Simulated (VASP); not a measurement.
# Rh5Pb6 (a cell with a defect) in VASP: further runs

Runs on Rh5Pb6 (a cell with a defect). Level: PBE. Tasks: single point.

Program: VASP 6.6.1. These are calculated values, not measurements. Logs are shortened: lines on timing, memory, paths and dates and some standing lists are left out, and cuts for length are marked.

### 1 The structure

The cell holds a defect, 11 atoms: a = 5.686 Å, b = 5.686 Å, c = 8.869 Å, α = 90.00°, β = 90.00°, γ = 60.00°.

### 2 Single point, PBE

Contents of INCAR:

```
ALGO = Fast
EDIFF = 1E-6
ENCUT = 520
GGA = PE
ISIF = 2
ISMEAR = -1
LASPH = True
LCHARG = False
LREAL = False
LWAVE = False
NBANDS = 90
NELM = 100
PREC = Accurate
SIGMA = 0.1
```

Contents of KPOINTS:

```
k-points
0
Gamma
  3 3 2
```

Contents of POSCAR:

```
Rh5Pb6
1.0
    2.8432030000      4.9245700000      0.0000000000
   -2.8432030000      4.9245700000      0.0000000000
    0.0000000000      0.0000000000      8.8691100000
Rh Pb
5 6
Direct
    0.4810926466      0.5199839956      0.0010977426
    0.5208994479      0.0000112103      0.0013079103
    0.0010331132      0.4821422707      0.0005681517
    0.4934452518      0.5064826607      0.5012864876
    0.5084669374     -0.0009838475      0.5012445443
    0.3236017642      0.3379855419      0.2567751443
    0.6785272452      0.6603551344      0.2568208084
    0.0009505990      0.0006533989      0.0035869439
    0.3242578854      0.3374802969      0.7454794224
    0.6778478281      0.6608430627      0.7454242872
    0.0010429885      0.0049185472      0.4977313394
```

Potentials or basis: VASP PAW PBE potentials, release 64 (Rh_pv, Pb_d).

Started as:

```bash
$ cat potpaw_PBE.64/Rh_pv/POTCAR potpaw_PBE.64/Pb_d/POTCAR > POTCAR
$ mpirun -np 1 vasp_std > vasp.out
```

OUTCAR:

```text
EDIFF = 1E-6
   ENCUT = 520
   GGA = PE
   ISIF = 2
   ISMEAR = -1
   LASPH = True
   LREAL = False
   NELM = 100
   PREC = Accurate

 ion  position               nearest neighbor table
   1  0.481  0.520  0.001-   8 2.73  10 2.82   9 2.82   7 2.82   6 2.82   3 2.84   2 2.85   2 2.85
                             3 2.86   8 2.95
   2  0.521  0.000  0.001-   8 2.73   6 2.82   9 2.82   7 2.82  10 2.82   3 2.84   1 2.85   1 2.85
                             3 2.85   8 2.95
   3  0.001  0.482  0.001-   8 2.74   9 2.77  10 2.77   6 2.77   7 2.77   1 2.84   2 2.84   2 2.85
                             1 2.86   8 2.95
   4  0.493  0.506  0.501-   9 2.73  10 2.73   6 2.73   7 2.74  11 2.82   5 2.84   5 2.84  11 2.87

   5  0.508  0.999  0.501-  10 2.73   9 2.73   7 2.74   6 2.74  11 2.82   4 2.84   4 2.84  11 2.87

   6  0.324  0.338  0.257-   4 2.73   5 2.74   3 2.77   2 2.82   1 2.82   7 3.18   7 3.34   7 3.34
                            11 3.87  11 3.92   8 3.95   8 3.96  11 3.96   8 4.02
   7  0.679  0.660  0.257-   5 2.74   4 2.74   3 2.77   1 2.82   2 2.82   6 3.18   6 3.34   6 3.34
                            11 3.87  11 3.92   8 3.95  11 3.96   8 3.96   8 4.02
   8  0.001  0.001  0.004-   2 2.73   1 2.73   3 2.74   3 2.95   1 2.95   2 2.95   7 3.95   6 3.95
                             6 3.96   7 3.96   9 3.98  10 3.98  10 3.99   9 3.99   6 4.02   7 4.02
   9  0.324  0.337  0.745-   4 2.73   5 2.73   3 2.77   2 2.82   1 2.82  10 3.18  10 3.33  10 3.33
                            11 3.91  11 3.95   8 3.98   8 3.99  11 3.99   8 4.04
  10  0.678  0.661  0.745-   5 2.73   4 2.73   3 2.77   1 2.82   2 2.82   9 3.18   9 3.33   9 3.33
                            11 3.91  11 3.95   8 3.98   8 3.99  11 3.99   8 4.04
  11  0.001  0.005  0.498-   4 2.82   5 2.82   5 2.87   4 2.87   7 3.87   6 3.87   9 3.91  10 3.91
                             6 3.92   7 3.92  10 3.95   9 3.95   7 3.96   6 3.96  10 3.99   9 3.99

  LATTYP: Found a hexagonal cell.
 ALAT       =     5.6864042227
 C/A-ratio  =     1.5597044552

  Lattice vectors:

 A1 = (   2.8432030000,  -4.9245700000,   0.0000000000)
 A2 = (   2.8432030000,   4.9245700000,   0.0000000000)
 A3 = (   0.0000000000,   0.0000000000,   8.8691100000)

Analysis of symmetry for initial positions (statically):
=====================================================================
 Subroutine PRICEL returns:
 Original cell was already a primitive cell.

 Routine SETGRP: Setting up the symmetry group for a
 hexagonal supercell.

 Subroutine GETGRP returns: Found  1 space group operations
 (whereof  1 operations were pure point group operations)
 out of a pool of 24 trial point group operations.

The static configuration has the point symmetry C_1 .
[... 130 lines left out ...]
   EFERMI =   0.00;   METHOD = LEGACY
   ISMEAR =    -1;   SIGMA  =   0.10  broadening in eV -4-tet -1-fermi 0-gaus
   EFERMI_NEDOS =   21; number of points for ismear=-14 and -15
   IALGO  =     68    algorithm
   IMIX   =      4    mixing-type and parameters
     AMIX     =   0.40;   BMIX     =  1.00
     AMIX_MAG =   1.60;   BMIX_MAG =  1.00
  volume/ion in A,a.u.               =      22.58       152.37
  Fermi-wavevector in a.u.,A,eV,Ry     =   1.410951  2.666310 27.086227  1.990782
  Thomas-Fermi vector in A             =   2.532852
   LORBIT       =      0    0 simple, 1 ext, 2 COOP (PROOUT), +10 PAW based schemes
   GGA     = PE    functional components
   LHFCALC =     F    Hartree Fock is set to
   AEXX    =    0.0000 exact exchange contribution
   IVDW    =     0    specifies the selected vdW correction
   LEPSILON=     F    determine dielectric tensor
   LRPA    =     F    only Hartree local field effects (RPA)
 non-spin polarized calculation
 RMM-DIIS sequential band-by-band and
  energy-cutoff  :      520.00
  volume of cell :      248.36
 maximum number of plane-waves:      6741
 NGX is ok and might be reduce to    42
   NGX = 21   NGY = 21   NGZ = 33

 number of electron     159.0000011 magnetization

 Free energy of the ion-electron system (eV)
  ---------------------------------------------------
  ext. energy  EPLUGINS =         0.00000000
  ---------------------------------------------------
  free energy    TOTEN  =       -58.01814716 eV

  energy without entropy =      -57.83631699  energy(sigma->0) =      -57.92723207

 E-fermi :   8.3515     XC(G=0): -11.1768

 val. band max:        8.2535459220   @ k =   0.0000   0.3333   0.0000
 cond. band min:       8.3979081841   @ k =   0.0000   0.0000   0.5000
 fundamental gap:      0.1443622622
 Fermi energy:         8.3514788623

 k-point     1 :       0.0000    0.0000    0.0000
  band No.  band energies     occupation
      1     -37.7963      2.00000
      2     -37.7910      2.00000
      3     -37.6450      2.00000
      4     -37.6190      2.00000
      5     -37.6170      2.00000
      6     -37.5936      2.00000
[... 919 lines left out ...]
     89      13.4849      0.00000
     90      13.8607      0.00000

------------------------ aborting loop because EDIFF is reached ----------------------------------------

  FORCE on cell =-STRESS in cart. coord.  units (eV):
  Direction    XX          YY          ZZ          XY          YZ          ZX
  --------------------------------------------------------------------------------------
  -------------------------------------------------------------------------------------
  Total        3.8241387      4.8053931      1.0063802     -0.8486918     -0.0092127      0.0043753
  in kB       24.6693665     30.9993998      6.4921187     -5.4748773     -0.0594305      0.0282246
  external PRESSURE =      20.7202950 kB  Pullay stress =       0.0000000 kB

 VOLUME and BASIS-vectors are now :
 -----------------------------------------------------------------------------
  energy-cutoff  :      520.00
  volume of cell :      248.36
      direct lattice vectors                 reciprocal lattice vectors
     2.843203000  4.924570000  0.000000000     0.175858002  0.101531707  0.000000000
    -2.843203000  4.924570000  0.000000000    -0.175858002  0.101531707  0.000000000
     0.000000000  0.000000000  8.869110000     0.000000000  0.000000000  0.112750885

 POSITION                                       TOTAL-FORCE (eV/Angst)
 -----------------------------------------------------------------------------------
     -0.11058      4.92987      0.00974         0.009975     -0.002290      0.002227
      1.48099      2.56526      0.01160        -0.002758     -0.008662     -0.003534
     -1.36789      2.37943      0.00504        -0.006706      0.007432      0.000488
     -0.03707      4.92422      4.44597         0.003616      0.001403      0.001097
     -1.39473      7.42371      4.44559        -0.000107     -0.002801      0.000607
     -0.04090      3.25803      2.27737        -0.001496     -0.002135      0.003607
      0.05167      6.59342      2.27777         0.000267      0.002639      0.003131
      0.00085      0.00790      0.03181         0.000782      0.001502     -0.002355
     -0.03759      3.25878      6.61174        -0.004171      0.000161     -0.004039
      0.04835      6.59248      6.61125         0.003369      0.000880     -0.002305
     -0.01102      0.02936      4.41443        -0.002771      0.001872      0.001078
 -----------------------------------------------------------------------------------
    total drift:                                0.000171     -0.000158     -0.000439

  FREE ENERGIE OF THE ION-ELECTRON SYSTEM (eV)
  ---------------------------------------------------
  free  energy   TOTEN  =       -58.0181471612 eV

  energy  without entropy=      -57.8363169866  energy(sigma->0) =      -57.92723207
```

OSZICAR:

```text
N       E                     dE             d eps       ncg     rms          rms(c)
DAV:   1     0.248143882789E+04    0.24814E+04   -0.82252E+04  1856   0.222E+03
DAV:   2     0.285523902529E+03   -0.21959E+04   -0.21533E+04  1800   0.694E+02
DAV:   3    -0.303497400335E+02   -0.31587E+03   -0.29616E+03  1872   0.277E+02
DAV:   4    -0.590507079862E+02   -0.28701E+02   -0.27018E+02  2408   0.749E+01
[... 10 lines left out ...]
RMM:  15    -0.580181437803E+02   -0.87882E-05   -0.18007E-04  2697   0.447E-02    0.104E-02
RMM:  16    -0.580181484206E+02   -0.46403E-05   -0.49309E-05  2344   0.235E-02    0.977E-03
RMM:  17    -0.580181482566E+02    0.16398E-06   -0.14634E-05  1898   0.131E-02    0.383E-03
RMM:  18    -0.580181471870E+02    0.10696E-05   -0.51803E-06  1570   0.833E-03    0.148E-03
RMM:  19    -0.580181471612E+02    0.25822E-07   -0.14098E-06  1220   0.568E-03
   1 F= -.58018147E+02 E0= -.57927232E+02  d E =-.181830E+00
```

Run time: 6.6 min. Hardware: 1 thread of Intel Xeon Platinum 8259CL at 2.50GHz (Skylake/Cascade Lake), shared host; peak memory 0.44 GiB.

What came out:

| Quantity | Value |
| --- | --- |
| Free energy | -58.0181 eV |
| Pressure | 2.1 GPa |
| Largest force | 0.010 eV/Å |
| Band gap on the k mesh | none (metal or under the smearing width) |

Forces on the atoms (eV/Å):
```
Rh   0.010 -0.002  0.002
Rh  -0.003 -0.009 -0.004
Rh  -0.007  0.007  0.000
Rh   0.004  0.001  0.001
Rh   0.000 -0.003  0.001
Pb  -0.001 -0.002  0.004
Pb   0.000  0.003  0.003
Pb   0.001  0.002 -0.002
Pb  -0.004  0.000 -0.004
Pb   0.003  0.001 -0.002
Pb  -0.003  0.002  0.001
```

Levels at points of the mesh, in eV from the Fermi level:
| k point | band 75 | band 76 | band 77 | band 78 | band 79 | band 80 | band 81 | band 82 | band 83 | band 84 |
| --- | --- | --- | --- | --- | --- | --- | --- | --- | --- | --- |
| (0.00, 0.00, 0.00) | -0.96 | -0.81 | -0.81 | -0.74 | -0.60 | -0.52 | -0.31 | -0.21 | -0.15 | 0.10 |
| (0.00, 0.00, 0.50) | -0.90 | -0.88 | -0.86 | -0.61 | -0.60 | -0.44 | 0.05 | 0.18 | 0.52 | 0.93 |

Caveat: the k mesh is coarse (spacing up to 0.43 Å⁻¹), so the values aren't converged. The run has no spin-orbit coupling, so splittings on Pb are missing.

[end of part 1 of 3]
